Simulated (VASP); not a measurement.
# MnAs: structure and properties in VASP, part 9 of 12

Aim: relax MnAs with PBE + D3(BJ) + U, compute its properties on that cell and hold them against experiment. The start is a cell from a database of measured crystal structures.

VASP 6.6.1, plane waves and PAW; the level of theory is named at each step.

Still holding for the runs below: The magnetic order is the lowest of the few collinear ones that converged above; longer or canted patterns were not tried. The k-mesh is coarse for a metal. A U on the itinerant d states of such a compound is hard to justify; it moves the bands at the Fermi level and favours large moments.

So far, moment of the cell, from the last line of the log (μB): step 2 (magnetic order: ferromagnetic) 7.70; step 8 (full relaxation (PBE + D3(BJ) + U)) 7.99; step 9 (second relaxation) 7.99. The relaxed cell has a = 3.762, c = 5.972 Å (conventional setting).

The database entry behind the starting cell differs from later determinations by our own check (0.1 to 0.3 % short, probably kX units), so it need not match the best structure at ambient conditions.

## (11) Bands along the symmetry lines (PBE + D3(BJ) + U)

Level of this step: PBE with D3(BJ), DFT+U (Mn d 3 eV), spin-polarised from a ferromagnetic start; plane waves and PAW (Mn_pv, As) (VASP).

The mesh alone shows little of the dispersion and can miss band extrema, so KPOINTS_OPT adds a path through the symmetry points after the self-consistent cycle.

File INCAR:

```
SYSTEM = MnAs
PREC = Accurate
ENCUT = 400
EDIFF = 1E-06
NELM = 100
ISMEAR = 0
SIGMA = 0.05
LREAL = .FALSE.
ALGO = Normal
GGA = PE
IVDW = 12
NBANDS = 39
ISPIN = 2
MAGMOM = 4.131 4.131 -0.197 -0.197
LDAU = .TRUE.
LDAUTYPE = 2
LDAUL = 2 -1
LDAUU = 3 0
LDAUJ = 0 0
LDAUPRINT = 1
LASPH = .TRUE.
LMAXMIX = 4
LORBIT = 11
LWAVE = .FALSE.
LCHARG = .FALSE.
KPAR = 8
```

File POSCAR:

```
MnAs
1.0
    3.7616646200      0.0000000000      0.0000000000
   -1.8808323100      3.2576971214      0.0000000000
    0.0000000000      0.0000000000      5.9717972768
Mn As
2 2
Direct
    0.0000000000      0.0000000000      0.0000000000
    0.0000000000      0.0000000000      0.5000000000
    0.3333333333      0.6666666667      0.2500000000
    0.6666666667      0.3333333333      0.7500000000
```

File KPOINTS:

```
Automatic mesh
0
Gamma
6 6 4
0 0 0
```

File KPOINTS_OPT:

```
Line mode
16
Line-mode
Reciprocal
  0.00000000   0.00000000   0.00000000 GAMMA
  0.50000000   0.00000000   0.00000000 M

  0.50000000   0.00000000   0.00000000 M
  0.33333333   0.33333333   0.00000000 K

  0.33333333   0.33333333   0.00000000 K
  0.00000000   0.00000000   0.00000000 GAMMA

  0.00000000   0.00000000   0.00000000 GAMMA
  0.00000000   0.00000000   0.50000000 A

  0.00000000   0.00000000   0.50000000 A
  0.50000000   0.00000000   0.50000000 L

  0.50000000   0.00000000   0.50000000 L
  0.33333333   0.33333333   0.50000000 H

  0.33333333   0.33333333   0.50000000 H
  0.00000000   0.00000000   0.50000000 A

  0.50000000   0.00000000   0.50000000 L
  0.50000000   0.00000000   0.00000000 M

  0.33333333   0.33333333   0.00000000 K
  0.33333333   0.33333333   0.50000000 H
```

PAW data sets: Mn_pv and As (PBE family, release 64).

Command:

```sh
> mpirun -np 8 vasp_std
```

Output:

```text
[... set-up lines as in an earlier step ...]
 entering main loop
       N       E                     dE             d eps       ncg     rms          rms(c)
DAV:   1     0.316958546003E+03    0.31696E+03   -0.15766E+04  3484   0.802E+02
DAV:   2    -0.609144475455E+01   -0.32305E+03   -0.30198E+03  3348   0.271E+02
DAV:   3    -0.255691118912E+02   -0.19478E+02   -0.19124E+02  3864   0.750E+01
DAV:   4    -0.258258393016E+02   -0.25673E+00   -0.25641E+00  3682   0.863E+00
DAV:   5    -0.258289366675E+02   -0.30974E-02   -0.30973E-02  3664   0.961E-01    0.152E+01
DAV:   6    -0.256100917430E+02    0.21884E+00   -0.11941E+01  3621   0.373E+01    0.194E+01
DAV:   7    -0.248168215550E+02    0.79327E+00   -0.30156E+00  3587   0.172E+01    0.736E+00
DAV:   8    -0.248796644775E+02   -0.62843E-01   -0.19145E-01  3762   0.295E+00    0.422E+00
DAV:   9    -0.248587300669E+02    0.20934E-01   -0.60121E-02  3500   0.168E+00    0.147E+00
DAV:  10    -0.248810683219E+02   -0.22338E-01   -0.21370E-02  3525   0.122E+00    0.235E-01
DAV:  11    -0.248818491757E+02   -0.78085E-03   -0.18874E-03  3704   0.273E-01    0.118E-01
DAV:  12    -0.248819424803E+02   -0.93305E-04   -0.12477E-04  3648   0.736E-02    0.613E-02
DAV:  13    -0.248819822054E+02   -0.39725E-04   -0.71063E-05  3699   0.490E-02    0.436E-02
DAV:  14    -0.248819978603E+02   -0.15655E-04   -0.12967E-05  3664   0.244E-02    0.216E-02
DAV:  15    -0.248819997283E+02   -0.18679E-05   -0.33275E-06  3494   0.133E-02    0.491E-03
DAV:  16    -0.248819995454E+02    0.18290E-06   -0.15631E-06  2796   0.657E-03
   1 F= -.26254944E+02 E0= -.26254323E+02  d E =-.124310E-02  mag=     7.9929
 Start KPOINTS_OPT (optional k-point list driver)
k-point batch [1-21\144]
       N       E                     dE             ncg
DAV:   1    -0.261244531434E+04   -0.16545E+05     3452
DAV:   2    -0.926012841029E+04   -0.66477E+04     3349
DAV:   3    -0.964667756894E+04   -0.38655E+03     3913
DAV:   4    -0.965181339740E+04   -0.51358E+01     3669
DAV:   5    -0.965188808208E+04   -0.74685E-01     3622
DAV:   6    -0.965189026819E+04   -0.21861E-02     3700
DAV:   7    -0.965189034478E+04   -0.76588E-04     3721
DAV:   8    -0.965189034764E+04   -0.28621E-05     2871
DAV:   9    -0.965189034776E+04   -0.12116E-06     2232
[...]
k-point batch [127-144\144]
       N       E                     dE             ncg
DAV:   1     0.886614576416E+03   -0.22784E+05     3016
DAV:   2    -0.479145407646E+04   -0.56781E+04     2855
DAV:   3    -0.511906501538E+04   -0.32761E+03     3279
DAV:   4    -0.512340305745E+04   -0.43380E+01     3229
DAV:   5    -0.512346385104E+04   -0.60794E-01     3187
DAV:   6    -0.512346557117E+04   -0.17201E-02     3230
DAV:   7    -0.512346562913E+04   -0.57966E-04     3259
DAV:   8    -0.512346563118E+04   -0.20509E-05     2472
DAV:   9    -0.512346563128E+04   -0.95319E-07     2079
```

Elapsed: 62 s, on 8 MPI ranks of AMD EPYC 7R43, shared host; peak memory 2.2 GiB; 8.1 min of CPU time.

OUTCAR, selected parts (step 11):

```text
   k-points           NKPTS =     21   k-points in BZ     NKDIM =     21   number of bands    NBANDS=     39

   NELECT =      36.0000    total number of electrons

atom =   1  type =  1  l = 2

 onsite density matrix

spin component  1

  0.9044 -0.0000 -0.0000  0.0214 -0.0000
 -0.0000  0.8861 -0.0000 -0.0000  0.0214
 -0.0000 -0.0000  0.9206 -0.0000 -0.0000
  0.0214 -0.0000 -0.0000  0.8861 -0.0000
 -0.0000  0.0214 -0.0000 -0.0000  0.9044

spin component  2

  0.0763  0.0000  0.0000 -0.0639  0.0000
  0.0000  0.1190  0.0000  0.0000 -0.0639
  0.0000  0.0000  0.0528  0.0000 -0.0000
 -0.0639  0.0000  0.0000  0.1190  0.0000
  0.0000 -0.0639 -0.0000  0.0000  0.0763

 occupancies and eigenvectors

  o =  0.0302  v =  0.0000  0.0000  0.0000  0.0000  0.0000 -0.0001  0.5843  0.0000 -0.0001  0.8115      0.0000  0.0000  0.0000  0.0000  0.0000  0.0000  0.0000  0.0000  0.0000  0.0000
  o =  0.0302  v =  0.0000  0.0000  0.0000  0.0000  0.0000 -0.8115 -0.0001 -0.0000 -0.5843 -0.0001      0.0000  0.0000  0.0000  0.0000  0.0000  0.0000  0.0000  0.0000  0.0000  0.0000
  o =  0.0528  v =  0.0000  0.0000  0.0000  0.0000  0.0000 -0.0000  0.0000 -1.0000 -0.0000  0.0000      0.0000  0.0000  0.0000  0.0000  0.0000  0.0000  0.0000  0.0000  0.0000  0.0000
  o =  0.1651  v =  0.0000  0.0000  0.0000  0.0000  0.0000 -0.0000 -0.8115 -0.0000  0.0000  0.5843      0.0000  0.0000  0.0000  0.0000  0.0000  0.0000  0.0000  0.0000  0.0000  0.0000
  o =  0.1651  v =  0.0000  0.0000  0.0000  0.0000  0.0000 -0.5843  0.0000  0.0000  0.8115 -0.0000      0.0000  0.0000  0.0000  0.0000  0.0000  0.0000  0.0000  0.0000  0.0000  0.0000
  o =  0.8720  v = -0.0000  0.8346 -0.0000  0.0000 -0.5509  0.0000  0.0000  0.0000  0.0000  0.0000      0.0000  0.0000  0.0000  0.0000  0.0000  0.0000  0.0000  0.0000  0.0000  0.0000
  o =  0.8720  v = -0.5509 -0.0000  0.0000  0.8346  0.0000  0.0000  0.0000  0.0000  0.0000  0.0000      0.0000  0.0000  0.0000  0.0000  0.0000  0.0000  0.0000  0.0000  0.0000  0.0000
  o =  0.9185  v = -0.0000 -0.5509 -0.0000 -0.0000 -0.8346  0.0000  0.0000  0.0000  0.0000  0.0000      0.0000  0.0000  0.0000  0.0000  0.0000  0.0000  0.0000  0.0000  0.0000  0.0000
  o =  0.9185  v =  0.8346 -0.0000 -0.0000  0.5509 -0.0000  0.0000  0.0000  0.0000  0.0000  0.0000      0.0000  0.0000  0.0000  0.0000  0.0000  0.0000  0.0000  0.0000  0.0000  0.0000
  o =  0.9206  v =  0.0000  0.0000 -1.0000  0.0000  0.0000  0.0000  0.0000  0.0000  0.0000  0.0000      0.0000  0.0000  0.0000  0.0000  0.0000  0.0000  0.0000  0.0000  0.0000  0.0000

atom =   2  type =  1  l = 2

 onsite density matrix

spin component  1

  0.9044  0.0000 -0.0000 -0.0214 -0.0000
  0.0000  0.8861  0.0000 -0.0000 -0.0214
 -0.0000  0.0000  0.9206  0.0000 -0.0000
 -0.0214 -0.0000  0.0000  0.8861  0.0000
 -0.0000 -0.0214 -0.0000  0.0000  0.9044

spin component  2

  0.0763 -0.0000  0.0000  0.0639  0.0000
 -0.0000  0.1190 -0.0000  0.0000  0.0639
  0.0000 -0.0000  0.0528 -0.0000 -0.0000
  0.0639  0.0000 -0.0000  0.1190  0.0000
  0.0000  0.0639 -0.0000  0.0000  0.0763

 occupancies and eigenvectors

  o =  0.0302  v =  0.0000  0.0000  0.0000  0.0000  0.0000  0.0001  0.5843 -0.0000 -0.0001 -0.8115      0.0000  0.0000  0.0000  0.0000  0.0000  0.0000  0.0000  0.0000  0.0000  0.0000
  o =  0.0302  v =  0.0000  0.0000  0.0000  0.0000  0.0000  0.8115 -0.0001  0.0000 -0.5843  0.0001      0.0000  0.0000  0.0000  0.0000  0.0000  0.0000  0.0000  0.0000  0.0000  0.0000
  o =  0.0528  v =  0.0000  0.0000  0.0000  0.0000  0.0000  0.0000  0.0000  1.0000 -0.0000 -0.0000      0.0000  0.0000  0.0000  0.0000  0.0000  0.0000  0.0000  0.0000  0.0000  0.0000
  o =  0.1651  v =  0.0000  0.0000  0.0000  0.0000  0.0000 -0.0000  0.8115 -0.0000 -0.0000  0.5843      0.0000  0.0000  0.0000  0.0000  0.0000  0.0000  0.0000  0.0000  0.0000  0.0000
  o =  0.1651  v =  0.0000  0.0000  0.0000  0.0000  0.0000  0.5843  0.0000  0.0000  0.8115  0.0000      0.0000  0.0000  0.0000  0.0000  0.0000  0.0000  0.0000  0.0000  0.0000  0.0000
  o =  0.8720  v =  0.0000 -0.8346 -0.0000  0.0000 -0.5509  0.0000  0.0000  0.0000  0.0000  0.0000      0.0000  0.0000  0.0000  0.0000  0.0000  0.0000  0.0000  0.0000  0.0000  0.0000
  o =  0.8720  v =  0.5509  0.0000  0.0000  0.8346  0.0000  0.0000  0.0000  0.0000  0.0000  0.0000      0.0000  0.0000  0.0000  0.0000  0.0000  0.0000  0.0000  0.0000  0.0000  0.0000
  o =  0.9185  v = -0.0000  0.5509 -0.0000  0.0000 -0.8346  0.0000  0.0000  0.0000  0.0000  0.0000      0.0000  0.0000  0.0000  0.0000  0.0000  0.0000  0.0000  0.0000  0.0000  0.0000
  o =  0.9185  v =  0.8346  0.0000  0.0000 -0.5509 -0.0000  0.0000  0.0000  0.0000  0.0000  0.0000      0.0000  0.0000  0.0000  0.0000  0.0000  0.0000  0.0000  0.0000  0.0000  0.0000
  o =  0.9206  v =  0.0000 -0.0000 -1.0000 -0.0000  0.0000  0.0000  0.0000  0.0000  0.0000  0.0000      0.0000  0.0000  0.0000  0.0000  0.0000  0.0000  0.0000  0.0000  0.0000  0.0000

 E-fermi :   6.2657

 spin component 1
 k-point     1 :       0.0000    0.0000    0.0000
  band No.  band energies     occupation
    ...
     15       1.8320      1.00000
     16       1.8320      1.00000
     17       2.4065      1.00000
     18       2.4065      1.00000
     19       3.4918      1.00000
     20       6.8471      0.00000
     21       6.8471      0.00000
     22       7.3852      0.00000
     23       8.2967      0.00000
     24       8.2967      0.00000
    ...

 k-point     2 :       0.1667   -0.0000    0.0000
  band No.  band energies     occupation
    ...
     17       2.3136      1.00000
     18       2.3984      1.00000
     19       3.4703      1.00000
     20       4.8951      1.00000
     21       6.1153      0.99999
     22       6.6831      0.00000
     23       7.5824      0.00000
     24       8.3803      0.00000
     25      11.0053      0.00000
     26      11.7951      0.00000
    ...

 Edisp (eV)   -1.37294

  Total       0.00152     0.00152    -0.01154     0.00000    -0.00000     0.00000
  in kB       0.03335     0.03335    -0.25274     0.00000    -0.00000     0.00000
  external pressure =       -0.06 kB  Pullay stress =        0.00 kB

 POSITION                                       TOTAL-FORCE (eV/Angst)
 -----------------------------------------------------------------------------------
      0.00000      0.00000      0.00000        -0.000000      0.000000      0.000000
      0.00000      0.00000      2.98590        -0.000000      0.000000      0.000000
     -0.00000      2.17180      1.49295         0.000000     -0.000000     -0.000000
      1.88083      1.08590      4.47885        -0.000000     -0.000000      0.000000
 -----------------------------------------------------------------------------------
    total drift:                               -0.000000      0.000000     -0.000000

  FREE ENERGIE OF THE ION-ELECTRON SYSTEM (eV)
  ---------------------------------------------------
  free  energy   TOTEN  =       -26.2549442217 eV

  energy  without entropy=      -26.2537011249  energy(sigma->0) =      -26.25432267

[... 10 parts as in an earlier step ...]

[... 12 further parts left out ...]
```

Spin-orbit coupling is off here; it would split degenerate levels.

This step gave:

* bands: 39
* pressure: -0.006201 GPa

Spin up. The electronic bands at the labelled points (eV, zero at the Fermi level; # counts the bands kept):

```csv
point,#11,#12,#13,#14,#15,#16,#17,#18
Γ,-2.77,0.58,0.58,1.12,2.03,2.03,3.60,3.95
0.47 of the way,-2.82,-2.26,-0.63,-0.38,1.30,2.15,4.56,5.47
M,-3.75,-3.24,-2.31,-1.87,-0.18,2.19,4.11,4.19
0.47 of the way,-3.54,-3.30,-2.58,-1.38,-0.31,0.56,3.02,5.42
K,-3.78,-2.93,-1.25,-1.25,-1.00,-1.00,1.91,8.10
0.47 of the way,-2.94,-2.80,-2.15,0.39,0.50,1.10,4.10,6.15
Γ,-2.77,0.58,0.58,1.12,2.03,2.03,3.60,3.95
0.47 of the way,-2.79,-0.15,0.84,0.84,1.91,1.91,3.92,4.84
A,-2.12,-2.12,1.46,1.46,1.46,1.46,4.79,4.79
0.47 of the way,-1.92,-1.92,-0.53,-0.53,0.66,0.66,4.58,4.58
L,-3.67,-3.67,-0.12,-0.12,0.32,0.32,3.34,3.34
0.47 of the way,-3.65,-3.65,-1.70,-1.70,1.29,1.29,4.00,4.00
H,-3.39,-3.39,-2.85,-2.85,1.77,1.77,4.79,4.79
0.47 of the way,-2.10,-2.10,-1.37,-1.37,0.52,0.52,5.43,5.43
A,-2.12,-2.12,1.46,1.46,1.46,1.46,4.79,4.79
jump to L,-3.67,-3.67,-0.12,-0.12,0.32,0.32,3.34,3.34
0.47 of the way,-3.68,-3.66,-1.25,-1.16,0.63,1.20,2.78,4.22
M,-3.75,-3.24,-2.31,-1.87,-0.18,2.19,4.11,4.19
jump to K,-3.78,-2.93,-1.25,-1.25,-1.00,-1.00,1.91,8.10
0.53 of the way,-3.64,-3.44,-2.36,-2.36,0.63,0.63,3.23,6.27
H,-3.39,-3.39,-2.85,-2.85,1.77,1.77,4.79,4.79
```

Of the projections kept (Mn, As), the largest for each band there; the rest of the weight can lie on other orbitals:

```csv
point,#11,#12,#13,#14,#15,#16,#17,#18
Γ,Mn 0.94,As 0.85,As 0.85,As 0.92,As 0.62,As 0.62,As 0.59,As 0.57
M,Mn 1.00,As 0.74,Mn 0.81,As 0.78,Mn 0.72,As 0.63,Mn 0.72,As 0.51
K,Mn 1.00,As 0.66,Mn 0.58,Mn 0.58,Mn 0.65,Mn 0.65,Mn 0.88,As 0.63
Γ,Mn 0.94,As 0.85,As 0.85,As 0.92,As 0.62,As 0.62,As 0.59,As 0.57
A,Mn 0.50,Mn 0.50,As 0.70,As 0.70,As 0.70,As 0.70,Mn 0.52,Mn 0.52
L,Mn 0.93,Mn 0.93,As 0.56,As 0.56,As 0.52,As 0.52,Mn 0.54,Mn 0.54
```

Spin down. The electronic bands at the labelled points (eV, zero at the Fermi level; # counts the bands kept):

```csv
point,#3,#4,#5,#6,#7,#8,#9,#10
Γ,-2.11,0.17,0.42,0.42,0.86,1.09,1.09,1.11
0.47 of the way,-2.63,-2.15,-0.99,-0.97,0.26,1.35,1.74,2.17
M,-3.20,-2.73,-2.09,-1.89,-0.18,1.59,1.66,2.13
0.47 of the way,-3.10,-3.06,-2.65,-2.39,0.76,1.66,1.75,2.06
K,-3.88,-2.83,-2.74,-2.74,1.39,1.88,1.88,1.88
0.47 of the way,-3.62,-2.56,-1.75,-1.48,0.66,1.50,2.09,2.11
Γ,-2.11,0.17,0.42,0.42,0.86,1.09,1.09,1.11
0.47 of the way,-1.94,-0.82,-0.40,-0.40,0.93,1.24,1.24,1.91
A,-1.35,-1.35,-1.35,-1.35,1.64,1.64,1.64,1.64
0.47 of the way,-2.00,-2.00,-1.65,-1.65,1.09,1.09,1.73,1.73
L,-2.07,-2.07,-1.98,-1.98,0.91,0.91,2.21,2.21
0.47 of the way,-3.03,-3.03,-1.83,-1.83,1.19,1.19,2.05,2.05
H,-4.30,-4.30,-1.81,-1.81,1.53,1.53,1.87,1.87
0.47 of the way,-2.36,-2.36,-1.88,-1.88,1.15,1.15,1.66,1.66
A,-1.35,-1.35,-1.35,-1.35,1.64,1.64,1.64,1.64
jump to L,-2.07,-2.07,-1.98,-1.98,0.91,0.91,2.21,2.21
0.47 of the way,-2.71,-2.07,-2.05,-1.92,0.18,1.48,1.86,2.22
M,-3.20,-2.73,-2.09,-1.89,-0.18,1.59,1.66,2.13
jump to K,-3.88,-2.83,-2.74,-2.74,1.39,1.88,1.88,1.88
0.53 of the way,-4.31,-3.42,-2.17,-2.17,1.56,1.66,1.66,2.05
H,-4.30,-4.30,-1.81,-1.81,1.53,1.53,1.87,1.87
```

Of the projections kept (Mn, As), the largest for each band there; the rest of the weight can lie on other orbitals:

```csv
point,#3,#4,#5,#6,#7,#8,#9,#10
Γ,Mn 0.53,Mn 0.97,As 0.90,As 0.90,As 0.94,Mn 0.97,Mn 0.97,Mn 0.96
M,As 0.80,As 0.52,Mn 0.54,As 0.83,Mn 0.94,Mn 0.96,Mn 0.98,Mn 0.98
K,As 0.65,As 0.73,As 0.67,As 0.67,Mn 0.96,Mn 0.95,Mn 0.95,Mn 0.93
Γ,Mn 0.53,Mn 0.97,As 0.90,As 0.90,As 0.94,Mn 0.97,Mn 0.97,Mn 0.96
A,Mn 0.52,Mn 0.52,Mn 0.52,Mn 0.52,Mn 0.98,Mn 0.98,Mn 0.98,Mn 0.98
L,As 0.57,As 0.57,As 0.59,As 0.59,Mn 0.94,Mn 0.94,Mn 0.97,Mn 0.97
```

There is no gap at this level.

(Part 9 of 12 ends here.)

[Lines on the potential files, build, host, timing and source positions are cut from VASP's logs without a mark.]

[Logs are printed without paths, hosts, clocks, repeated set-up lines and the standing remarks that a program may print on its own settings, such as how far it seeks lower states.]

[Hosts, paths, dates, database ids (printed as entryN), source tags and the programs' standing remarks are cut or masked in the printed files.]

[A measured line is paired with the nearest computed mode of its activity, which favours agreement.]

[In band tables of VASP the shares of atoms and orbitals are scaled to a sum of 1 inside the atoms' spheres.]
